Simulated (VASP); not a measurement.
# LaZr7O16 (a cell with a defect) in VASP: relaxation of the atoms with PBE

Aim: the relaxation of the atoms of LaZr7O16 (a cell with a defect) with PBE.

Program: VASP 6.6.1. These are calculated values, not measurements. Logs are shortened: lines on timing, memory, paths and dates and some standing lists are left out, and cuts for length are marked.

### 1 The cell of the first run

The cell holds a defect, 24 atoms: a = 7.199 Å, b = 7.199 Å, c = 7.199 Å, α = 60.00°, β = 60.00°, γ = 60.00°.

### 2 Relaxation of the atoms, PBE

INCAR

```
SYSTEM = LaZr7O16
ALGO = Normal ; EDIFF = 1E-7
EDIFFG = -0.03 ; ENCUT = 520
GGA = PE ; GGA_COMPAT = .False.
IBRION = 2 ; ISIF = 2
ISMEAR = -1 ; KPAR = 4
LASPH = .True. ; LCHARG = .False.
LMAXMIX = 6 ; LREAL = .False.
LWAVE = .False. ; NELECT = 192.0
NELM = 200 ; NELMIN = 4
NSW = 60 ; PREC = Accurate
SIGMA = 0.01
```

KPOINTS

```
k-points
0
Gamma
  3 3 3
  0 0 0
```

POSCAR

```
LaZr7O16
1.0
    0.0000000000      5.0901454116      5.0901454116
    5.0901454116      0.0000000000      5.0901454116
    5.0901454116      5.0901454116      0.0000000000
La Zr O
1 7 16
Direct
    0.0000000000      0.0000000000      0.0000000000
    0.0000000000      0.0000000000      0.5000000000
    0.0000000000      0.5000000000      0.0000000000
    0.0000000000      0.5000000000      0.5000000000
    0.5000000000      0.0000000000      0.0000000000
    0.5000000000      0.0000000000      0.5000000000
    0.5000000000      0.5000000000      0.0000000000
    0.5000000000      0.5000000000      0.5000000000
    0.1250000000      0.1250000000      0.1250000000
    0.1250000000      0.1250000000      0.6250000000
    0.1250000000      0.6250000000      0.1250000000
    0.1250000000      0.6250000000      0.6250000000
    0.6250000000      0.1250000000      0.1250000000
    0.6250000000      0.1250000000      0.6250000000
    0.6250000000      0.6250000000      0.1250000000
    0.6250000000      0.6250000000      0.6250000000
    0.3750000000      0.3750000000      0.3750000000
    0.3750000000      0.3750000000      0.8750000000
    0.3750000000      0.8750000000      0.3750000000
    0.3750000000      0.8750000000      0.8750000000
    0.8750000000      0.3750000000      0.3750000000
    0.8750000000      0.3750000000      0.8750000000
    0.8750000000      0.8750000000      0.3750000000
    0.8750000000      0.8750000000      0.8750000000
```

Potentials or basis: VASP PAW PBE potentials, release 64 (La, Zr_sv, O).

The run is started by

```console
$ cat potpaw_PBE.64/La/POTCAR potpaw_PBE.64/Zr_sv/POTCAR potpaw_PBE.64/O/POTCAR > POTCAR
$ mpirun -np 4 vasp_std > vasp.out
```

OUTCAR:

```text
SYSTEM = LaZr7O16
   EDIFF = 1E-7
   EDIFFG = -0.03
   ENCUT = 520
   GGA = PE
   IBRION = 2
   ISIF = 2
   ISMEAR = -1
   LASPH = .True.
   LREAL = .False.
   NELECT = 192.0
   NELM = 200
   NELMIN = 4
   NSW = 60
   PREC = Accurate

 ion  position               nearest neighbor table
   1  0.000  0.000  0.000-   9 2.20  10 2.20  11 2.20  13 2.20  20 2.20  22 2.20  23 2.20  24 2.20
                             5 3.60   2 3.60   3 3.60   2 3.60   4 3.60   6 3.60   3 3.60   4 3.60
   2  0.000  0.000  0.500-   9 2.20  10 2.20  12 2.20  14 2.20  19 2.20  21 2.20  23 2.20  24 2.20
                             6 3.60   1 3.60   4 3.60   1 3.60   3 3.60   5 3.60   3 3.60   4 3.60
   3  0.000  0.500  0.000-   9 2.20  11 2.20  12 2.20  15 2.20  18 2.20  21 2.20  22 2.20  24 2.20
                             7 3.60   1 3.60   4 3.60   2 3.60   4 3.60   8 3.60   1 3.60   2 3.60
   4  0.000  0.500  0.500-  10 2.20  11 2.20  12 2.20  16 2.20  17 2.20  21 2.20  22 2.20  23 2.20
                             8 3.60   2 3.60   3 3.60   1 3.60   3 3.60   7 3.60   1 3.60   2 3.60
   5  0.500  0.000  0.000-   9 2.20  13 2.20  14 2.20  15 2.20  18 2.20  19 2.20  20 2.20  24 2.20
                             7 3.60   1 3.60   6 3.60   2 3.60   6 3.60   8 3.60   3 3.60   7 3.60
   6  0.500  0.000  0.500-  10 2.20  13 2.20  14 2.20  16 2.20  17 2.20  19 2.20  20 2.20  23 2.20
                             8 3.60   2 3.60   5 3.60   1 3.60   5 3.60   7 3.60   4 3.60   7 3.60
   7  0.500  0.500  0.000-  11 2.20  13 2.20  15 2.20  16 2.20  17 2.20  18 2.20  20 2.20  22 2.20
                             8 3.60   3 3.60   5 3.60   4 3.60   6 3.60   8 3.60   1 3.60   5 3.60
   8  0.500  0.500  0.500-  12 2.20  14 2.20  15 2.20  16 2.20  17 2.20  18 2.20  19 2.20  21 2.20
                             7 3.60   4 3.60   6 3.60   3 3.60   5 3.60   7 3.60   2 3.60   5 3.60
   9  0.125  0.125  0.125-   1 2.20   2 2.20   3 2.20   5 2.20
  10  0.125  0.125  0.625-   1 2.20   2 2.20   4 2.20   6 2.20
  11  0.125  0.625  0.125-   1 2.20   3 2.20   4 2.20   7 2.20
  12  0.125  0.625  0.625-   2 2.20   3 2.20   4 2.20   8 2.20
  13  0.625  0.125  0.125-   1 2.20   5 2.20   6 2.20   7 2.20
  14  0.625  0.125  0.625-   2 2.20   5 2.20   6 2.20   8 2.20
[... 8 lines left out ...]
  23  0.875  0.875  0.375-   1 2.20   2 2.20   4 2.20   6 2.20
  24  0.875  0.875  0.875-   1 2.20   2 2.20   3 2.20   5 2.20

  LATTYP: Found a face centered cubic cell.
 ALAT       =    10.1802908232

  Lattice vectors:

 A1 = (   0.0000000000,   5.0901454116,   5.0901454116)
 A2 = (   5.0901454116,   0.0000000000,   5.0901454116)
 A3 = (   5.0901454116,   5.0901454116,   0.0000000000)

Analysis of symmetry for initial positions (statically):
=====================================================================
 Subroutine PRICEL returns:
 Original cell was already a primitive cell.

 Routine SETGRP: Setting up the symmetry group for a
 face centered cubic supercell.

 Subroutine GETGRP returns: Found 48 space group operations
 (whereof 48 operations were pure point group operations)
 out of a pool of 48 trial point group operations.

The static configuration has the point symmetry O_h .

Analysis of symmetry for dynamics (positions and initial velocities):
=====================================================================
 Subroutine PRICEL returns:
 Original cell was already a primitive cell.

 Routine SETGRP: Setting up the symmetry group for a
 face centered cubic supercell.

 Subroutine GETGRP returns: Found 48 space group operations
 (whereof 48 operations were pure point group operations)
 out of a pool of 48 trial point group operations.

The dynamic configuration has the point symmetry O_h .

 Subroutine INISYM returns: Found 48 space group operations
 (whereof 48 operations are pure point group operations),
 and found     1 'primitive' translations

----------------------------------------------------------------------------------------

                                     Primitive cell

  volume of cell :     263.7671

  direct lattice vectors                    reciprocal lattice vectors
     0.000000000  5.090145412  5.090145412    -0.098229021  0.098229021  0.098229021
     5.090145412  0.000000000  5.090145412     0.098229021 -0.098229021  0.098229021
     5.090145412  5.090145412  0.000000000     0.098229021  0.098229021 -0.098229021

  length of vectors
     7.198552676  7.198552676  7.198552676     0.170137655  0.170137655  0.170137655

  position of ions in fractional coordinates (direct lattice)
     0.000000000  0.000000000  0.000000000
     0.000000000  0.000000000  0.500000000
     0.000000000  0.500000000  0.000000000
     0.000000000  0.500000000  0.500000000
     0.500000000  0.000000000  0.000000000
     0.500000000  0.000000000  0.500000000
[... 16 lines left out ...]
     0.875000000  0.875000000  0.375000000
     0.875000000  0.875000000  0.875000000

  ion indices of the primitive-cell ions
   primitive index   ion index
                 1           1
                 2           2
                 3           3
                 4           4
                 5           5
                 6           6
[... 16 lines left out ...]
                23          23
                24          24

----------------------------------------------------------------------------------------

 KPOINTS: k-points

Automatic generation of k-mesh.
 Grid dimensions read from file:
 generate k-points for:    3    3    3

 Generating k-lattice:

  Cartesian coordinates                     Fractional coordinates (reciprocal lattice)
    -0.032743007  0.032743007  0.032743007     0.333333333  0.000000000  0.000000000
     0.032743007 -0.032743007  0.032743007     0.000000000  0.333333333  0.000000000
     0.032743007  0.032743007 -0.032743007     0.000000000  0.000000000  0.333333333

  Length of vectors
     0.056712552  0.056712552  0.056712552

  Shift w.r.t. Gamma in fractional coordinates (k-lattice)
     0.000000000  0.000000000  0.000000000

 Subroutine IBZKPT returns following result:
 ===========================================

 Found      4 irreducible k-points:

 Following reciprocal coordinates:
            Coordinates               Weight
  0.000000  0.000000  0.000000      1.000000
  0.333333  0.000000  0.000000      8.000000
  0.333333  0.333333  0.000000      6.000000
 -0.333333  0.333333  0.000000     12.000000
   k-points           NKPTS =      4   k-points in BZ     NKDIM =      4   number of bands    NBANDS=    115
   number of dos      NEDOS =    301   number of ions     NIONS =     24
   total plane-waves  NPLWV = 157464
   dimension x,y,z NGX =    54 NGY =   54 NGZ =   54
   dimension x,y,z NGXF=   108 NGYF=  108 NGZF=  108
   ions per type =               1   7  16
   NGX,Y,Z   is equivalent  to a cutoff of  12.47, 12.47, 12.47 a.u.
   NGXF,Y,Z  is equivalent  to a cutoff of  24.94, 24.94, 24.94 a.u.
 SYSTEM =  LaZr7O16
   PREC   = accura    normal or accurate (medium, high low for compatibility)
   ISTART =      0    job   : 0-new  1-cont  2-samecut
   ICHARG =      2    charge: 1-file 2-atom 10-const
   ISPIN  =      1    spin polarized calculation?
   LNONCOLLINEAR =      F non collinear calculations
   LSORBIT =      F    spin-orbit coupling
   LASPH  =      T    aspherical Exc in radial PAW
   ENCUT  =  520.0 eV  38.22 Ry    6.18 a.u.  13.38 13.38 13.38*2*pi/ulx,y,z
   NELM   =    200;   NELMIN=  4; NELMDL= -5     # of ELM steps
   EDIFF  = 0.1E-06   stopping-criterion for ELM
   LREAL  =      F    real-space projection
   EDIFFG = -.3E-01   stopping-criterion for IOM
   NSW    =     60    number of steps for IOM
   IBRION =      2    ionic relax: 0-MD 1-quasi-New 2-CG
   NFREE  =      1    steps in history (QN), initial steepest desc. (CG)
   ISIF   =      2    stress and relaxation
   ISYM   =      2    0-nonsym 1-usesym 2-fastsym
   POTIM  = 0.5000    time-step for ionic-motion
   TEBEG  =    0.0;   TEEND  =   0.0 temperature during run
   PSTRESS=    0.0 pullay stress
   NELECT =     192.0000    total number of electrons
   NUPDOWN=      -1.0000    fix difference up-down
   EMIN   =  10.00;   EMAX   =-10.00  energy-range for DOS
   EFERMI =   0.00;   METHOD = LEGACY
   ISMEAR =    -1;   SIGMA  =   0.01  broadening in eV -4-tet -1-fermi 0-gaus
   EFERMI_NEDOS =   21; number of points for ismear=-14 and -15
   IALGO  =     38    algorithm
   IMIX   =      4    mixing-type and parameters
     AMIX     =   0.40;   BMIX     =  1.00
     AMIX_MAG =   1.60;   BMIX_MAG =  1.00
  volume/ion in A,a.u.               =      10.99        74.17
  Fermi-wavevector in a.u.,A,eV,Ry     =   1.472657  2.782919 29.507224  2.168720
  Thomas-Fermi vector in A             =   2.587645
   LORBIT       =      0    0 simple, 1 ext, 2 COOP (PROOUT), +10 PAW based schemes
   GGA     = PE    functional components
   LHFCALC =     F    Hartree Fock is set to
   AEXX    =    0.0000 exact exchange contribution
   IVDW    =     0    specifies the selected vdW correction
   LEPSILON=     F    determine dielectric tensor
   LRPA    =     F    only Hartree local field effects (RPA)
 conjugate gradient relaxation of ions
 non-spin polarized calculation
  energy-cutoff  :      520.00
  volume of cell :      263.77
 maximum number of plane-waves:      7150
 NGX is ok and might be reduce to    54
   NGX = 27   NGY = 27   NGZ = 27

--------------------------------------- Ionic step        1  -------------------------------------------

 number of electron     191.9999931 magnetization

 Free energy of the ion-electron system (eV)
  ---------------------------------------------------
  ext. energy  EPLUGINS =         0.00000000
  ---------------------------------------------------
  free energy    TOTEN  =      -212.13618052 eV

  energy without entropy =     -212.13618052  energy(sigma->0) =     -212.13618052

------------------------ aborting loop because EDIFF is reached ----------------------------------------

  FORCE on cell =-STRESS in cart. coord.  units (eV):
  Direction    XX          YY          ZZ          XY          YZ          ZX
  --------------------------------------------------------------------------------------
  -------------------------------------------------------------------------------------
  Total       37.9015736     37.9015736     37.9015736      0.0000000      0.0000000      0.0000000
  in kB      230.2222323    230.2222323    230.2222323      0.0000000      0.0000000      0.0000000
  external PRESSURE =     230.2222323 kB  Pullay stress =       0.0000000 kB
[... 217 lines left out ...]
  energy  without entropy=     -214.1260579277  energy(sigma->0) =     -214.12605793

--------------------------------------- Ionic step        5  -------------------------------------------

 number of electron     191.9999967 magnetization

 Free energy of the ion-electron system (eV)
  ---------------------------------------------------
  ext. energy  EPLUGINS =         0.00000000
  ---------------------------------------------------
  free energy    TOTEN  =      -214.12865816 eV

  energy without entropy =     -214.12865816  energy(sigma->0) =     -214.12865816

 E-fermi :   7.8259     XC(G=0): -11.8687

 val. band max:        7.5217698041   @ k =   0.0000   0.0000   0.0000
 cond. band min:      10.9832991235   @ k =   0.0000   0.0000   0.0000
 fundamental gap:      3.4615293195
 Fermi energy:         7.8258963427

 k-point     1 :       0.0000    0.0000    0.0000
  band No.  band energies     occupation
      1     -40.5180      2.00000
      2     -40.4843      2.00000
      3     -40.4843      2.00000
      4     -40.4843      2.00000
      5     -40.4681      2.00000
      6     -40.4681      2.00000
[... 433 lines left out ...]
    107      12.0885      0.00000
    108      12.0918      0.00000
 [bands above 108 left out]

------------------------ aborting loop because EDIFF is reached ----------------------------------------

  FORCE on cell =-STRESS in cart. coord.  units (eV):
  Direction    XX          YY          ZZ          XY          YZ          ZX
  --------------------------------------------------------------------------------------
  -------------------------------------------------------------------------------------
  Total       36.5201148     36.5201148     36.5201148     -0.0000000      0.0000000     -0.0000000
  in kB      221.8309572    221.8309572    221.8309572     -0.0000000      0.0000000     -0.0000000
  external PRESSURE =     221.8309572 kB  Pullay stress =       0.0000000 kB
[... 39 lines left out ...]
  FREE ENERGIE OF THE ION-ELECTRON SYSTEM (eV)
  ---------------------------------------------------
  free  energy   TOTEN  =      -214.1286581571 eV

  energy  without entropy=     -214.1286581571  energy(sigma->0) =     -214.12865816

 reached required accuracy - stopping structural energy minimisation
```

Run time: 4.3 min. Hardware: 4 MPI ranks of Intel Xeon Platinum 8488C (Sapphire Rapids), shared host; peak memory 0.5 GiB.

What came out:

| Quantity | Value |
| --- | --- |
| Free energy | -214.1287 eV |
| Energy gained by relaxing | 83.0 meV/atom |
| Ionic steps | 5 |
| Largest force after relaxing | 0.007 eV/Å |

Forces on the atoms (eV/Å):
```
La   0.000  0.000  0.000
Zr   0.000  0.000  0.000
Zr   0.000  0.000  0.000
Zr   0.000  0.000  0.000
Zr   0.000  0.000  0.000
Zr   0.000  0.000  0.000
Zr   0.000  0.000  0.000
Zr   0.000  0.000  0.000
O    0.004  0.004  0.004
O   -0.004 -0.004  0.004
O   -0.004  0.004 -0.004
O    0.000  0.000  0.000
O    0.004 -0.004 -0.004
O    0.000  0.000  0.000
O    0.000  0.000  0.000
O    0.000  0.000  0.000
O    0.000  0.000  0.000
O    0.000  0.000  0.000
O    0.000  0.000  0.000
O   -0.004  0.004  0.004
O    0.000  0.000  0.000
O    0.004 -0.004  0.004
O    0.004  0.004 -0.004
O   -0.004 -0.004 -0.004
```

Step by step:
```tsv
step	energy change (eV)	largest force (eV/Å)	pressure (GPa)
1	0.0000	3.5557	23.02
2	-1.8739	0.6816	22.37
3	-1.9467	0.5445	22.14
4	-1.9899	0.1330	22.21
5	-1.9925	0.0068	22.18
```

Final structure:
```cif
data_structure
_symmetry_space_group_name_H-M 'P 1'
_symmetry_Int_Tables_number 1
_cell_length_a 7.1986
_cell_length_b 7.1986
_cell_length_c 7.1986
_cell_angle_alpha 60.000
_cell_angle_beta 60.000
_cell_angle_gamma 60.000
_cell_volume 263.77
loop_
_atom_site_label
_atom_site_type_symbol
_atom_site_fract_x
_atom_site_fract_y
_atom_site_fract_z
_atom_site_occupancy
La1 La 0.00000 0.00000 0.00000 1
Zr1 Zr 0.00000 0.00000 0.50000 1
Zr2 Zr 0.00000 0.50000 0.00000 1
Zr3 Zr 0.00000 0.50000 0.50000 1
Zr4 Zr 0.50000 0.00000 0.00000 1
Zr5 Zr 0.50000 0.00000 0.50000 1
Zr6 Zr 0.50000 0.50000 0.00000 1
Zr7 Zr 0.50000 0.50000 0.50000 1
O1 O 0.13309 0.13309 0.13309 1
O2 O 0.13309 0.13309 0.60072 1
O3 O 0.13309 0.60072 0.13309 1
O4 O 0.13150 0.62283 0.62283 1
O5 O 0.60072 0.13309 0.13309 1
O6 O 0.62283 0.13150 0.62283 1
O7 O 0.62283 0.62283 0.13150 1
O8 O 0.62283 0.62283 0.62283 1
O9 O 0.37717 0.37717 0.37717 1
O10 O 0.37717 0.37717 0.86850 1
O11 O 0.37717 0.86850 0.37717 1
O12 O 0.39928 0.86691 0.86691 1
O13 O 0.86850 0.37717 0.37717 1
O14 O 0.86691 0.39928 0.86691 1
O15 O 0.86691 0.86691 0.39928 1
O16 O 0.86691 0.86691 0.86691 1
```

Levels at points of the mesh, in eV from the Fermi level:
```tsv
k point	band 94	band 95	band 96	band 97	band 98	band 99
(0.00, 0.00, 0.00)	-0.32	-0.30	-0.30	3.16	3.16	3.33
```

Caveat: the cell carries a net charge on a neutralising background, which shifts energy and pressure; the cell is charged against a uniform background, so pressure and absolute levels hang on convention; spin-orbit coupling is left out, which moves the levels of the heavy elements.
